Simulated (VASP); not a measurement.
# SrB6 (Pm-3m) in VASP: further runs

The runs below take SrB6 through single point, with PBEsol.

Program: VASP 6.6.1. These are calculated values, not measurements. Logs are shortened: lines on timing, memory, paths and dates and some standing lists are left out, and cuts for length are marked.

### 1 The cell of the first run

The structure is cubic, space group Pm-3m (No. 221). The conventional cell has a = 4.169 Å, b = 4.169 Å, c = 4.169 Å, α = 90.00°, β = 90.00°, γ = 90.00°. Within 4.0 Å of Sr (site symmetry m-3m) lie 24 B at 3.07 Å. Within 2.2 Å of B (site symmetry 4mm) lie 5 B at 1.69 to 1.75 Å.

### 2 Single point, PBEsol

File INCAR:

```
PREC = Accurate
ENCUT = 520
EDIFF = 1E-6
ISMEAR = 0
SIGMA = 0.1
LREAL = F
LASPH = T
NELM = 60
ALGO = Normal
ISIF = 2
LWAVE = F
LCHARG = T
GGA = PS
LELF = T
LVHAR = T
NBANDS = 23
```

File KPOINTS:

```
regular mesh
0
Gamma
  6 6 6
```

File POSCAR:

```
SrB6
1.0
    4.1693018355      0.0000000000      0.0000000000
    0.0000000000      4.1693018355      0.0000000000
    0.0000000000      0.0000000000      4.1693018355
Sr B
1 6
Direct
    0.0000000000      0.0000000000      0.0000000000
    0.5000000000      0.5000000000      0.2026092621
    0.5000000000      0.5000000000      0.7973907379
    0.2026092621      0.5000000000      0.5000000000
    0.7973907379      0.5000000000      0.5000000000
    0.5000000000      0.2026092621      0.5000000000
    0.5000000000      0.7973907379      0.5000000000
```

Potentials or basis: VASP PAW PBE potentials, release 64 (Sr_sv, B).

The run is started by

```sh
$ cat potpaw_PBE.64/Sr_sv/POTCAR potpaw_PBE.64/B/POTCAR > POTCAR
$ mpirun -np 1 vasp_std > vasp.out
```

OUTCAR:

```text
PREC = Accurate
   ENCUT = 520
   EDIFF = 1E-6
   ISMEAR = 0
   LREAL = F
   LASPH = T
   NELM = 60
   ISIF = 2
   GGA = PS

 ion  position               nearest neighbor table
   1  0.000  0.000  0.000-   2 3.07   3 3.07   4 3.07   5 3.07   6 3.07   7 3.07   4 3.07   5 3.07
                             6 3.07   7 3.07   2 3.07   3 3.07   4 3.07   5 3.07   4 3.07   5 3.07
   2  0.500  0.500  0.203-   3 1.69   4 1.75   5 1.75   6 1.75   7 1.75   1 3.07   1 3.07   1 3.07
                             1 3.07
   3  0.500  0.500  0.797-   2 1.69   4 1.75   5 1.75   6 1.75   7 1.75   1 3.07   1 3.07   1 3.07
                             1 3.07
   4  0.203  0.500  0.500-   5 1.69   3 1.75   2 1.75   6 1.75   7 1.75   1 3.07   1 3.07   1 3.07
                             1 3.07
   5  0.797  0.500  0.500-   4 1.69   3 1.75   2 1.75   6 1.75   7 1.75   1 3.07   1 3.07   1 3.07
                             1 3.07
   6  0.500  0.203  0.500-   7 1.69   3 1.75   4 1.75   5 1.75   2 1.75   1 3.07   1 3.07   1 3.07
                             1 3.07
   7  0.500  0.797  0.500-   6 1.69   3 1.75   4 1.75   5 1.75   2 1.75   1 3.07   1 3.07   1 3.07
                             1 3.07

  LATTYP: Found a simple cubic cell.
 ALAT       =     4.1693018355

  Lattice vectors:

 A1 = (   4.1693018355,   0.0000000000,   0.0000000000)
 A2 = (   0.0000000000,   4.1693018355,   0.0000000000)
 A3 = (   0.0000000000,   0.0000000000,   4.1693018355)

Analysis of symmetry for initial positions (statically):
=====================================================================
 Subroutine PRICEL returns:
 Original cell was already a primitive cell.

 Routine SETGRP: Setting up the symmetry group for a
 simple cubic supercell.

 Subroutine GETGRP returns: Found 48 space group operations
 (whereof 48 operations were pure point group operations)
 out of a pool of 48 trial point group operations.

The static configuration has the point symmetry O_h .

Analysis of symmetry for dynamics (positions and initial velocities):
=====================================================================
 Subroutine PRICEL returns:
 Original cell was already a primitive cell.

 Routine SETGRP: Setting up the symmetry group for a
 simple cubic supercell.

 Subroutine GETGRP returns: Found 48 space group operations
 (whereof 48 operations were pure point group operations)
 out of a pool of 48 trial point group operations.

The dynamic configuration has the point symmetry O_h .

 Subroutine INISYM returns: Found 48 space group operations
 (whereof 48 operations are pure point group operations),
 and found     1 'primitive' translations

----------------------------------------------------------------------------------------

                                     Primitive cell

  volume of cell :      72.4753

  direct lattice vectors                    reciprocal lattice vectors
     4.169301835  0.000000000  0.000000000     0.239848310  0.000000000  0.000000000
     0.000000000  4.169301835  0.000000000     0.000000000  0.239848310  0.000000000
     0.000000000  0.000000000  4.169301835     0.000000000  0.000000000  0.239848310

  length of vectors
     4.169301835  4.169301835  4.169301835     0.239848310  0.239848310  0.239848310

  position of ions in fractional coordinates (direct lattice)
     0.000000000  0.000000000  0.000000000
     0.500000000  0.500000000  0.202609262
     0.500000000  0.500000000  0.797390738
     0.202609262  0.500000000  0.500000000
     0.797390738  0.500000000  0.500000000
     0.500000000  0.202609262  0.500000000
     0.500000000  0.797390738  0.500000000

  ion indices of the primitive-cell ions
   primitive index   ion index
                 1           1
                 2           2
                 3           3
                 4           4
                 5           5
                 6           6
                 7           7

----------------------------------------------------------------------------------------

 KPOINTS: regular mesh

Automatic generation of k-mesh.
 Grid dimensions read from file:
 generate k-points for:    6    6    6

 Generating k-lattice:

  Cartesian coordinates                     Fractional coordinates (reciprocal lattice)
     0.039974718  0.000000000  0.000000000     0.166666667  0.000000000  0.000000000
     0.000000000  0.039974718  0.000000000     0.000000000  0.166666667  0.000000000
     0.000000000  0.000000000  0.039974718     0.000000000  0.000000000  0.166666667

  Length of vectors
     0.039974718  0.039974718  0.039974718

  Shift w.r.t. Gamma in fractional coordinates (k-lattice)
     0.000000000  0.000000000  0.000000000

 Subroutine IBZKPT returns following result:
 ===========================================

 Found     20 irreducible k-points:

 Following reciprocal coordinates:
            Coordinates               Weight
  0.000000  0.000000  0.000000      1.000000
  0.166667  0.000000  0.000000      6.000000
  0.333333  0.000000  0.000000      6.000000
  0.500000  0.000000  0.000000      3.000000
  0.166667  0.166667  0.000000     12.000000
  0.333333  0.166667  0.000000     24.000000
[... 12 lines left out ...]
  0.500000  0.500000  0.333333      6.000000
  0.500000  0.500000  0.500000      1.000000
   k-points           NKPTS =     20   k-points in BZ     NKDIM =     20   number of bands    NBANDS=     23
   number of dos      NEDOS =    301   number of ions     NIONS =      7
   total plane-waves  NPLWV =  32768
   dimension x,y,z NGX =    32 NGY =   32 NGZ =   32
   dimension x,y,z NGXF=    64 NGYF=   64 NGZF=   64
   ions per type =               1   6
   NGX,Y,Z   is equivalent  to a cutoff of  12.76, 12.76, 12.76 a.u.
   NGXF,Y,Z  is equivalent  to a cutoff of  25.52, 25.52, 25.52 a.u.
 SYSTEM =  unknown system
   PREC   = accura    normal or accurate (medium, high low for compatibility)
   ISTART =      0    job   : 0-new  1-cont  2-samecut
   ICHARG =      2    charge: 1-file 2-atom 10-const
   ISPIN  =      1    spin polarized calculation?
   LNONCOLLINEAR =      F non collinear calculations
   LSORBIT =      F    spin-orbit coupling
   LASPH  =      T    aspherical Exc in radial PAW
   ENCUT  =  520.0 eV  38.22 Ry    6.18 a.u.   7.75  7.75  7.75*2*pi/ulx,y,z
   NELM   =     60;   NELMIN=  2; NELMDL= -5     # of ELM steps
   EDIFF  = 0.1E-05   stopping-criterion for ELM
   LREAL  =      F    real-space projection
   EDIFFG = 0.1E-04   stopping-criterion for IOM
   NSW    =      0    number of steps for IOM
   IBRION =     -1    ionic relax: 0-MD 1-quasi-New 2-CG
   NFREE  =      0    steps in history (QN), initial steepest desc. (CG)
   ISIF   =      2    stress and relaxation
   ISYM   =      2    0-nonsym 1-usesym 2-fastsym
   POTIM  = 0.5000    time-step for ionic-motion
   TEBEG  =    0.0;   TEEND  =   0.0 temperature during run
   PSTRESS=    0.0 pullay stress
   NELECT =      28.0000    total number of electrons
   NUPDOWN=      -1.0000    fix difference up-down
   EMIN   =  10.00;   EMAX   =-10.00  energy-range for DOS
   EFERMI =   0.00;   METHOD = LEGACY
   ISMEAR =     0;   SIGMA  =   0.10  broadening in eV -4-tet -1-fermi 0-gaus
   EFERMI_NEDOS =   21; number of points for ismear=-14 and -15
   IALGO  =     38    algorithm
   IMIX   =      4    mixing-type and parameters
     AMIX     =   0.40;   BMIX     =  1.00
     AMIX_MAG =   1.60;   BMIX_MAG =  1.00
  volume/ion in A,a.u.               =      10.35        69.87
  Fermi-wavevector in a.u.,A,eV,Ry     =   1.192333  2.253182 19.342826  1.421658
  Thomas-Fermi vector in A             =   2.328373
   LORBIT       =      0    0 simple, 1 ext, 2 COOP (PROOUT), +10 PAW based schemes
   GGA     = PS    functional components
   LHFCALC =     F    Hartree Fock is set to
   AEXX    =    0.0000 exact exchange contribution
   IVDW    =     0    specifies the selected vdW correction
   LEPSILON=     F    determine dielectric tensor
   LRPA    =     F    only Hartree local field effects (RPA)
 non-spin polarized calculation
 Gauss-broadening in eV      SIGMA  =   0.10
  energy-cutoff  :      520.00
  volume of cell :       72.48
 maximum number of plane-waves:      1980
 NGX is ok and might be reduce to    32
   NGX = 15   NGY = 15   NGZ = 15

 number of electron      28.0000001 magnetization

 Free energy of the ion-electron system (eV)
  ---------------------------------------------------
  ext. energy  EPLUGINS =         0.00000000
  ---------------------------------------------------
  free energy    TOTEN  =       -47.18152714 eV

  energy without entropy =      -47.17988659  energy(sigma->0) =      -47.18070687

 E-fermi :   4.4537     XC(G=0): -10.8741

 val. band max:        4.3818131808   @ k =   0.3333   0.0000   0.0000
 cond. band min:       4.4885431179   @ k =   0.5000   0.0000   0.0000
 fundamental gap:      0.1067299372
 Fermi energy:         4.4536628119

 k-point     1 :       0.0000    0.0000    0.0000
  band No.  band energies     occupation
      1     -30.0840      2.00000
      2     -12.1565      2.00000
      3     -12.1565      2.00000
      4     -12.1565      2.00000
      5      -9.8199      2.00000
      6      -2.2240      2.00000
[... 15 lines left out ...]
     22      11.2393      0.00000
     23      12.2655      0.00000

 k-point     2 :       0.1667    0.0000    0.0000
  band No.  band energies     occupation
      1     -30.0818      2.00000
      2     -12.2499      2.00000
      3     -12.1477      2.00000
      4     -12.1477      2.00000
      5      -9.6763      2.00000
      6      -3.3271      2.00000
[... 15 lines left out ...]
     22      10.5025      0.00000
     23      10.5948      0.00000
[... 440 lines left out ...]
     22      11.7855      0.00000
     23      11.9565      0.00000

 k-point    20 :       0.5000    0.5000    0.5000
  band No.  band energies     occupation
      1     -30.0585      2.00000
      2     -12.2945      2.00000
      3     -12.2945      2.00000
      4     -12.2945      2.00000
      5      -8.9787      2.00000
      6      -3.9873      2.00000
[... 15 lines left out ...]
     22      12.3080      0.00000
     23      12.3080      0.00000

------------------------ aborting loop because EDIFF is reached ----------------------------------------

  FORCE on cell =-STRESS in cart. coord.  units (eV):
  Direction    XX          YY          ZZ          XY          YZ          ZX
  --------------------------------------------------------------------------------------
  -------------------------------------------------------------------------------------
  Total        0.3131123      0.3131123      0.3131123      0.0000000      0.0000000     -0.0000000
  in kB        6.9218266      6.9218266      6.9218266      0.0000000      0.0000000     -0.0000000
  external PRESSURE =       6.9218266 kB  Pullay stress =       0.0000000 kB

 VOLUME and BASIS-vectors are now :
 -----------------------------------------------------------------------------
  energy-cutoff  :      520.00
  volume of cell :       72.48
      direct lattice vectors                 reciprocal lattice vectors
     4.169301835  0.000000000  0.000000000     0.239848310  0.000000000  0.000000000
     0.000000000  4.169301835  0.000000000     0.000000000  0.239848310  0.000000000
     0.000000000  0.000000000  4.169301835     0.000000000  0.000000000  0.239848310

 POSITION                                       TOTAL-FORCE (eV/Angst)
 -----------------------------------------------------------------------------------
      0.00000      0.00000      0.00000        -0.000000      0.000000      0.000000
      2.08465      2.08465      0.84474        -0.000000      0.000000     -0.010270
      2.08465      2.08465      3.32456        -0.000000      0.000000      0.010270
      0.84474      2.08465      2.08465        -0.010270     -0.000000     -0.000000
      3.32456      2.08465      2.08465         0.010270      0.000000      0.000000
      2.08465      0.84474      2.08465        -0.000000     -0.010270     -0.000000
      2.08465      3.32456      2.08465        -0.000000      0.010270      0.000000
 -----------------------------------------------------------------------------------
    total drift:                                0.000000     -0.000000     -0.000000

  FREE ENERGIE OF THE ION-ELECTRON SYSTEM (eV)
  ---------------------------------------------------
  free  energy   TOTEN  =       -47.1815271447 eV

  energy  without entropy=      -47.1798865893  energy(sigma->0) =      -47.18070687
```

It took 33 s on 1 thread of Intel Xeon 8259CL, shared host; peak memory 0.19 GiB.

What came out:

```
Free energy            : -47.1815 eV
Pressure               : 0.7 GPa
Largest force          : 0.010 eV/Å
Band gap on the k mesh : 0.11 eV (least direct gap 0.25 eV)
```

Forces in eV/Å, atoms in the order of the input:
```
Sr   0.000  0.000  0.000
B    0.000  0.000 -0.010
B    0.000  0.000  0.010
B   -0.010  0.000  0.000
B    0.010  0.000  0.000
B    0.000 -0.010  0.000
B    0.000  0.010  0.000
```

Caveat: the PAW data sets were made with another functional, which shifts forces and pressure a little. A k mesh can miss the band edges.

[end of part 1 of 2]
